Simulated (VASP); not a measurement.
# WS2 (Tungstenite): the relaxed cell at several levels

Which functional gives the lattice of WS2 (Tungstenite) as experiment finds it, and is a dearer one worth its cost? The levels: LDA, PBEsol, PBE, r2SCAN, PBE + D3(BJ), r2SCAN + rVV10, PBEsol + D3(BJ) and AM05. The start is a cell from a database of measured crystal structures.

Program: VASP 6.6.1. Level of theory: LDA; plane waves and PAW (W, S), in the first sound run; inputs show where later runs differ. Results are calculated unless marked as measured.

**What experiment says.**

“Extraordinary room-temperature photoluminescence in WS2 monolayers” (2012, arxiv:1208.1325) quotes from earlier work for WS2, 2H (bulk): lattice constant a 3.1532 Å [literature value]; lattice constant c 12.323 Å [literature value].

**1. Starting point**

Before any relaxation, the start is as follows. Symmetry: P6_3/mmc, No. 194, hexagonal system. Conventional cell: a = 3.153 Å, b = 3.153 Å, c = 12.323 Å, α = 90.00°, β = 90.00°, γ = 120.00°. Nearest to W lie 6 S at 2.40 Å. Nearest to S lie 3 W at 2.40 Å. Farther neighbours and most contacts between anions are not listed.

As a file:

```cif
data_structure
_symmetry_space_group_name_H-M 'P 1'
_symmetry_Int_Tables_number 1
_cell_length_a 3.1532
_cell_length_b 3.1532
_cell_length_c 12.3230
_cell_angle_alpha 90.000
_cell_angle_beta 90.000
_cell_angle_gamma 120.000
_cell_volume 106.11
loop_
_atom_site_label
_atom_site_type_symbol
_atom_site_fract_x
_atom_site_fract_y
_atom_site_fract_z
_atom_site_occupancy
W1 W 0.33333 0.66667 0.25000 1
W2 W 0.66667 0.33333 0.75000 1
S3 S 0.33333 0.66667 0.62250 1
S4 S 0.66667 0.33333 0.12250 1
S5 S 0.33333 0.66667 0.87750 1
S6 S 0.66667 0.33333 0.37750 1
```

**2. Relaxation with LDA**

The start need not lie at this functional's minimum. ISIF = 3 frees volume, shape and positions, and EDIFFG sets the threshold on forces and stress at which the search stops. LDA, the lowest rung, knows the local density alone.

The input, INCAR:

```
SYSTEM = WS2
PREC = Accurate
ENCUT = 520
EDIFF = 1E-06
NELM = 100
ISMEAR = -1
SIGMA = 0.05
LREAL = .FALSE.
ALGO = Normal
GGA = CA
NBANDS = 24
LASPH = .TRUE.
LORBIT = 11
LWAVE = .FALSE.
LCHARG = .FALSE.
KPAR = 4
IBRION = 2
NSW = 60
ISIF = 3
EDIFFG = -0.01
```

The input, POSCAR:

```
WS2
1.0
    3.1532000000      0.0000000000      0.0000000000
   -1.5766000000      2.7307513032      0.0000000000
    0.0000000000      0.0000000000     12.3230000000
W S
2 4
Direct
    0.3333333333      0.6666666667      0.2500000000
    0.6666666667      0.3333333333      0.7500000000
    0.3333333333      0.6666666667      0.6225000000
    0.6666666667      0.3333333333      0.1225000000
    0.3333333333      0.6666666667      0.8775000000
    0.6666666667      0.3333333333      0.3775000000
```

The input, KPOINTS:

```
Automatic mesh
0
Gamma
10 10 3
0 0 0
```

The projector-augmented-wave data sets are W and S (PBE family, release 64).

The run is started by

```bash
mpirun -np 4 vasp_std
```

The log of the run:

```text
[banner, memory and clock lines left out]
running    4 mpi-ranks, on    1 nodes
 distrk:  each k-point on    1 cores,    4 groups
 distr:  one band on    1 cores,    1 groups

 POSCAR found type information on POSCAR W S
 POSCAR found :  2 types and       6 ions
|                                                                             |
|               ----> ADVICE to this user running VASP <----                  |
|                                                                             |
|     You enforced a specific xc type in the INCAR file but a different       |
|     [... a line on the potential file left out ...]
|     I HOPE YOU KNOW WHAT YOU ARE DOING!                                     |
|                                                                             |

 LDA part: xc-table for (Slater(with rela. corr.)+CA(PZ))
 , standard interpolation
 POSCAR, INCAR and KPOINTS ok, starting setup
 FFT: planning ... GRIDC
 FFT: planning ... GRID_SOFT
 FFT: planning ... GRID
 WAVECAR not read
 entering main loop
       N       E                     dE             d eps       ncg     rms          rms(c)
DAV:   1     0.182416199717E+03    0.18242E+03   -0.16239E+04  1344   0.133E+03
DAV:   2    -0.406295044425E+02   -0.22305E+03   -0.21568E+03  1856   0.287E+02
DAV:   3    -0.552308235931E+02   -0.14601E+02   -0.14512E+02  1800   0.706E+01
DAV:   4    -0.555166656274E+02   -0.28584E+00   -0.28530E+00  1816   0.111E+01
DAV:   5    -0.555232830078E+02   -0.66174E-02   -0.66145E-02  1880   0.151E+00    0.427E+01
DAV:   6    -0.532017746159E+02    0.23215E+01   -0.10226E+01  2024   0.160E+01    0.187E+01
DAV:   7    -0.529113491470E+02    0.29043E+00   -0.36908E+00  1816   0.107E+01    0.944E+00
DAV:   8    -0.527520134544E+02    0.15934E+00   -0.50178E-01  1880   0.467E+00    0.142E+00
DAV:   9    -0.527454946318E+02    0.65188E-02   -0.81111E-02  1912   0.153E+00    0.560E-01
DAV:  10    -0.527436613443E+02    0.18333E-02   -0.15151E-02  1912   0.714E-01    0.334E-01
DAV:  11    -0.527435567347E+02    0.10461E-03   -0.16295E-03  1912   0.237E-01    0.123E-01
DAV:  12    -0.527434952584E+02    0.61476E-04   -0.28669E-04  1872   0.113E-01    0.611E-02
DAV:  13    -0.527434932187E+02    0.20397E-05   -0.28941E-05  1904   0.281E-02    0.905E-03
DAV:  14    -0.527434927877E+02    0.43097E-06   -0.26937E-06  1520   0.903E-03
   1 F= -.52743493E+02 E0= -.52743492E+02  d E =-.527435E+02
 curvature:   0.00 expect dE= 0.000E+00 dE for cont linesearch  0.000E+00
 trial: gam= 0.00000 g(F)=  0.132E-01 g(S)=  0.111E+00 ort = 0.000E+00 (trialstep = 0.100E+01)
 search vector abs. value=  0.124E+00
 bond charge predicted
       N       E                     dE             d eps       ncg     rms          rms(c)
DAV:   1    -0.528615398987E+02   -0.11805E+00   -0.70900E+00  1400   0.154E+01    0.607E+00
DAV:   2    -0.527039030889E+02    0.15764E+00   -0.35817E-01  1544   0.341E+00    0.417E+00
DAV:   3    -0.526518148576E+02    0.52088E-01   -0.13761E-01  1560   0.178E+00    0.816E-01
DAV:   4    -0.526504239590E+02    0.13909E-02   -0.44511E-03  1664   0.416E-01    0.439E-01
DAV:   5    -0.526503575283E+02    0.66431E-04   -0.92304E-04  1664   0.171E-01    0.193E-01
DAV:   6    -0.526502433255E+02    0.11420E-03   -0.47092E-04  1664   0.115E-01    0.541E-02
DAV:   7    -0.526502399981E+02    0.33274E-05   -0.34092E-05  1776   0.357E-02    0.217E-02
DAV:   8    -0.526502399996E+02   -0.15402E-08   -0.22779E-06  1272   0.949E-03
   2 F= -.52650240E+02 E0= -.52650239E+02  d E =0.932528E-01
[... from here on, the cycles between the ionic steps are left out ...]
   3 F= -.52762050E+02 E0= -.52762050E+02  d E =-.185576E-01
   4 F= -.52762053E+02 E0= -.52762052E+02  d E =-.185598E-01
   5 F= -.52763596E+02 E0= -.52763596E+02  d E =-.154362E-02
   6 F= -.52763597E+02 E0= -.52763596E+02  d E =-.154396E-02
   7 F= -.52763846E+02 E0= -.52763846E+02  d E =-.249966E-03
   8 F= -.52764305E+02 E0= -.52764304E+02  d E =-.708007E-03
   9 F= -.52763957E+02 E0= -.52763956E+02  d E =-.360053E-03
  10 F= -.52764384E+02 E0= -.52764383E+02  d E =-.787667E-03
  11 F= -.52764444E+02 E0= -.52764443E+02  d E =-.593275E-04
  12 F= -.52764606E+02 E0= -.52764605E+02  d E =-.221993E-03
  13 F= -.52764861E+02 E0= -.52764861E+02  d E =-.477299E-03
 curvature:  -1.34 expect dE=-0.118E-02 dE for cont linesearch -0.123E-03
 ZBRENT: increasing intervall
 opt :   0.5064  next Energy=   -52.765088 (dE=-0.703E-03)
 bond charge predicted
       N       E                     dE             d eps       ncg     rms          rms(c)
DAV:   1    -0.527664524754E+02   -0.15903E-02   -0.13684E-01  1344   0.175E+00    0.426E-01
DAV:   2    -0.527654524083E+02    0.10001E-02   -0.76806E-03  1368   0.598E-01    0.193E-01
DAV:   3    -0.527652210135E+02    0.23139E-03   -0.38066E-04  1720   0.110E-01    0.118E-01
DAV:   4    -0.527650870215E+02    0.13399E-03   -0.51240E-04  1368   0.975E-02    0.322E-02
DAV:   5    -0.527650843447E+02    0.26768E-05   -0.36778E-05  1928   0.379E-02    0.250E-02
DAV:   6    -0.527650843193E+02    0.25433E-07   -0.58446E-06  1672   0.145E-02
  14 F= -.52765084E+02 E0= -.52765083E+02  d E =-.700119E-03
 curvature:  -2.46 expect dE=-0.134E-03 dE for cont linesearch -0.140E-04
 trial: gam=-0.06500 g(F)=  0.383E-05 g(S)=  0.504E-04 ort = 0.377E-03 (trialstep = 0.120E+00)
 search vector abs. value=  0.111E-03
 reached required accuracy - stopping structural energy minimisation
```

Elapsed: 4.4 min, on 4 MPI ranks of AMD EPYC 7R43, shared host; peak memory 0.8 GiB; 17 min of CPU time.

Lines that name or quote the potential files are left out of all logs, and their timing lines are given in words.

From OUTCAR (step 2):

```text
ion  position               nearest neighbor table
   1  0.333  0.667  0.250-   4 2.40   6 2.40   4 2.40   6 2.40   4 2.40   6 2.40
   2  0.667  0.333  0.750-   3 2.40   5 2.40   3 2.40   5 2.40   3 2.40   5 2.40
   3  0.333  0.667  0.623-   2 2.40   2 2.40   2 2.40
   4  0.667  0.333  0.123-   1 2.40   1 2.40   1 2.40
   5  0.333  0.667  0.877-   2 2.40   2 2.40   2 2.40
   6  0.667  0.333  0.377-   1 2.40   1 2.40   1 2.40

  LATTYP: Found a hexagonal cell.
 ALAT       =     3.1532000000
 C/A-ratio  =     3.9080933655

 Subroutine GETGRP returns: Found 24 space group operations
 (whereof 12 operations were pure point group operations)

The static configuration has the point symmetry D_3d.
 The point group associated with its full space group is D_6h.

 Found     28 irreducible k-points:

   k-points           NKPTS =     28   k-points in BZ     NKDIM =     28   number of bands    NBANDS=     24

   dimension x,y,z NGX =    24 NGY =   24 NGZ =   96
   dimension x,y,z NGXF=    48 NGYF=   48 NGZF=  192

   ENCUT  =  520.0 eV  38.22 Ry    6.18 a.u.   5.86  5.86 22.91*2*pi/ulx,y,z

   NELECT =      36.0000    total number of electrons

 k-points in reciprocal lattice and weights: Automatic mesh
   0.00000000  0.00000000  0.00000000       0.003
   0.10000000 -0.00000000  0.00000000       0.020
   0.20000000 -0.00000000  0.00000000       0.020
   0.30000000 -0.00000000  0.00000000       0.020
   0.40000000  0.00000000  0.00000000       0.020
   0.50000000 -0.00000000  0.00000000       0.010
   0.10000000  0.10000000  0.00000000       0.020
   0.20000000  0.10000000  0.00000000       0.040
   0.30000000  0.10000000  0.00000000       0.040
[...]
0.40000000  0.20000000  0.33333333       0.040
   0.30000000  0.30000000  0.33333333       0.040

 average (electrostatic) potential at core
       1 -39.1959       2 -39.1959       3 -85.3956       4 -85.3956       5 -85.3956
       6 -85.3956

 E-fermi :   6.9387

 k-point     1 :       0.0000    0.0000    0.0000
  band No.  band energies     occupation
    ...
     14       4.3127      2.00000
     15       4.3127      2.00000
     16       5.1054      2.00000
     17       5.1333      2.00000
     18       6.5260      1.99948
     19       8.8653      0.00000
     20       8.8653      0.00000
     21       8.8787      0.00000
     22       8.8787      0.00000
     23       8.9241      0.00000
    ...

 k-point     2 :       0.1000   -0.0000    0.0000
  band No.  band energies     occupation
    ...
     14       4.0469      2.00000
     15       4.3056      2.00000
     16       5.1634      2.00000
     17       5.2791      2.00000
     18       6.1822      2.00000
     19       8.6101      0.00000
     20       8.7204      0.00000
     21       8.7488      0.00000
     22       8.8191      0.00000
     23       8.8436      0.00000
    ...

 k-point     3 :       0.2000   -0.0000    0.0000
  band No.  band energies     occupation
    ...
     14       3.6425      2.00000
     15       4.0604      2.00000
     16       4.9634      2.00000
     17       5.0580      2.00000
     18       5.3178      2.00000
     19       7.8869      0.00000
     20       8.4460      0.00000
     21       8.7285      0.00000
     22       8.7461      0.00000
     23       8.8006      0.00000
    ...

  Total       -0.0556682     -0.0556682     -0.0087510      0.0000000     -0.0000000      0.0000000
  in kB       -0.8635275     -0.8635275     -0.1357466      0.0000000     -0.0000000      0.0000000
  external PRESSURE =      -0.6209339 kB  Pullay stress =       0.0000000 kB

  energy-cutoff  :      520.00
  volume of cell :      103.29
      direct lattice vectors                 reciprocal lattice vectors
     3.130911639 -0.000000000 -0.000000000     0.319395791  0.184403246  0.000000000
    -1.565455819  2.711449016  0.000000000     0.000000000  0.368806492  0.000000000
    -0.000000000 -0.000000000 12.166593620     0.000000000 -0.000000000  0.082192274

 POSITION                                       TOTAL-FORCE (eV/Angst)
 -----------------------------------------------------------------------------------
     -0.00000      1.80763      3.04165        -0.000000     -0.000000     -0.000000
      1.56546      0.90382      9.12495        -0.000000     -0.000000     -0.000000
     -0.00000      1.80763      7.55928         0.000000      0.000000     -0.004454
      1.56546      0.90382      1.47599        -0.000000      0.000000     -0.004454
     -0.00000      1.80763     10.69061         0.000000     -0.000000      0.004454
      1.56546      0.90382      4.60731        -0.000000     -0.000000      0.004454
 -----------------------------------------------------------------------------------
    total drift:                               -0.000000      0.000000     -0.000000

  FREE ENERGIE OF THE ION-ELECTRON SYSTEM (eV)
  ---------------------------------------------------
  free  energy   TOTEN  =       -52.7650843193 eV

  energy  without entropy=      -52.7650822244  energy(sigma->0) =      -52.76508327

 reached required accuracy - stopping structural energy minimisation

 total charge
# of ion       s       p       d       tot
------------------------------------------
    1        0.567   0.728   4.410   5.705
    2        0.567   0.728   4.410   5.705
    3        1.350   2.343   0.000   3.693
    4        1.350   2.343   0.000   3.693
    5        1.350   2.343   0.000   3.693
    6        1.350   2.343   0.000   3.693
--------------------------------------------------
tot          6.534  10.827   8.819  26.180

[... 3 further parts left out ...]
```

The gap is read on the k-mesh alone, so it is an upper bound where the band edges lie off the mesh, and a coarse mesh can show a gap where there is none. The bonds form layers, held to each other by dispersion, which LDA lacks; its overbinding stands in for it by accident. The PAW data sets were made with PBE, though LDA sets exist; this is a small mismatch. The data set W keeps the semicore shell frozen, which is cheaper and a little less accurate. The run keeps the 24 symmetry operations of its start, so it cannot find a distortion of lower symmetry.

Relaxation path:

| step | energy less that of the first step (eV) | largest force (eV/Å) | pressure (GPa) | volume (Å³) |
| --- | --- | --- | --- | --- |
| 1 | 0.0000 | 0.2616 | -3.23 | 106.11 |
| 2 | 0.0933 | 1.0378 | 8.33 | 100.73 |
| 3 | -0.0186 | 0.0900 | -0.18 | 104.51 |
| 4 | -0.0186 | 0.0978 | -0.11 | 104.48 |
| 5 | -0.0201 | 0.0269 | -0.02 | 104.15 |
| 6 | -0.0201 | 0.0281 | -0.01 | 104.16 |
| 7 | -0.0204 | 0.0164 | -0.09 | 104.11 |
| 8 | -0.0208 | 0.0181 | -0.33 | 103.97 |
| 9 | -0.0205 | 0.0866 | -0.80 | 103.69 |
| 10 | -0.0209 | 0.0369 | -0.47 | 103.89 |
| 11 | -0.0210 | 0.0351 | -0.45 | 103.86 |
| 12 | -0.0211 | 0.0295 | -0.39 | 103.78 |
| 13 | -0.0214 | 0.0186 | -0.28 | 103.62 |
| 14 | -0.0216 | 0.0045 | -0.06 | 103.29 |

| conventional cell, symmetrised | before | after | change |
| --- | --- | --- | --- |
| a (Å) | 3.153 | 3.131 | -0.7 % |
| b (Å) | 3.153 | 3.131 | -0.7 % |
| c (Å) | 12.323 | 12.167 | -1.3 % |
| volume (Å³/atom) | 17.68 | 17.21 | -2.7 % |

The atoms that moved most (Å, as changes of fractional coordinates times the final cell):

| atom | dx | dy | dz | length |
| --- | --- | --- | --- | --- |
| S3 | 0.000 | 0.000 | -0.014 | 0.014 |
| S5 | 0.000 | 0.000 | 0.014 | 0.014 |
| S6 | 0.000 | 0.000 | 0.014 | 0.014 |
| S4 | 0.000 | 0.000 | -0.014 | 0.014 |

Final coordinates:

```
W S
1.0
     3.13091    0.00000    0.00000
    -1.56546    2.71145    0.00000
     0.00000    0.00000   12.16659
W S
2 4
Direct
  0.33333 0.66667 0.25000
  0.66667 0.33333 0.75000
  0.33333 0.66667 0.62131
  0.66667 0.33333 0.12131
  0.33333 0.66667 0.87869
  0.66667 0.33333 0.37869
```

Numbers from this step:

* electrons: 36
* bands: 24
* irreducible k-points: 28
* symmetry operations: 24
* free energy (TOTEN): -52.7651 eV
* Fermi energy: 6.939 eV
* pressure: -0.06209 GPa
* metallic, judged on the points sampled: no
* valence top at k: 0, 0, 0
* conduction bottom at k: 0.2, 0.2, 0
* least direct gap at k: 0.3, 0.3, 0
* SCF cycles over all ionic steps: 93
* gap on the k-mesh: 0.9250 eV
* least direct gap on the k-mesh: 2.209 eV

It ends with a largest force of 0.004 eV/Å and a pressure of -0.06 GPa. The volume lies -2.7 % from that of the database's start, part of which can be the thermal and zero-point expansion of its experiment. The conventional cell has a = 3.131 and c = 12.167 Å.

(Continued in part 2 of 4.)

[Lines on the potential files, build, host, timing and source positions are cut from VASP's logs without a mark.]

[Logs are printed without paths, hosts, clocks, repeated set-up lines and the standing remarks that a program may print on its own settings, such as how far it seeks lower states.]

[Hosts, paths, dates, database ids (printed as entryN), source tags and the programs' standing remarks are cut or masked in the printed files.]

[A measured line is paired with the nearest computed mode of its activity, which favours agreement.]

[In band tables of VASP the shares of atoms and orbitals are scaled to a sum of 1 inside the atoms' spheres.]
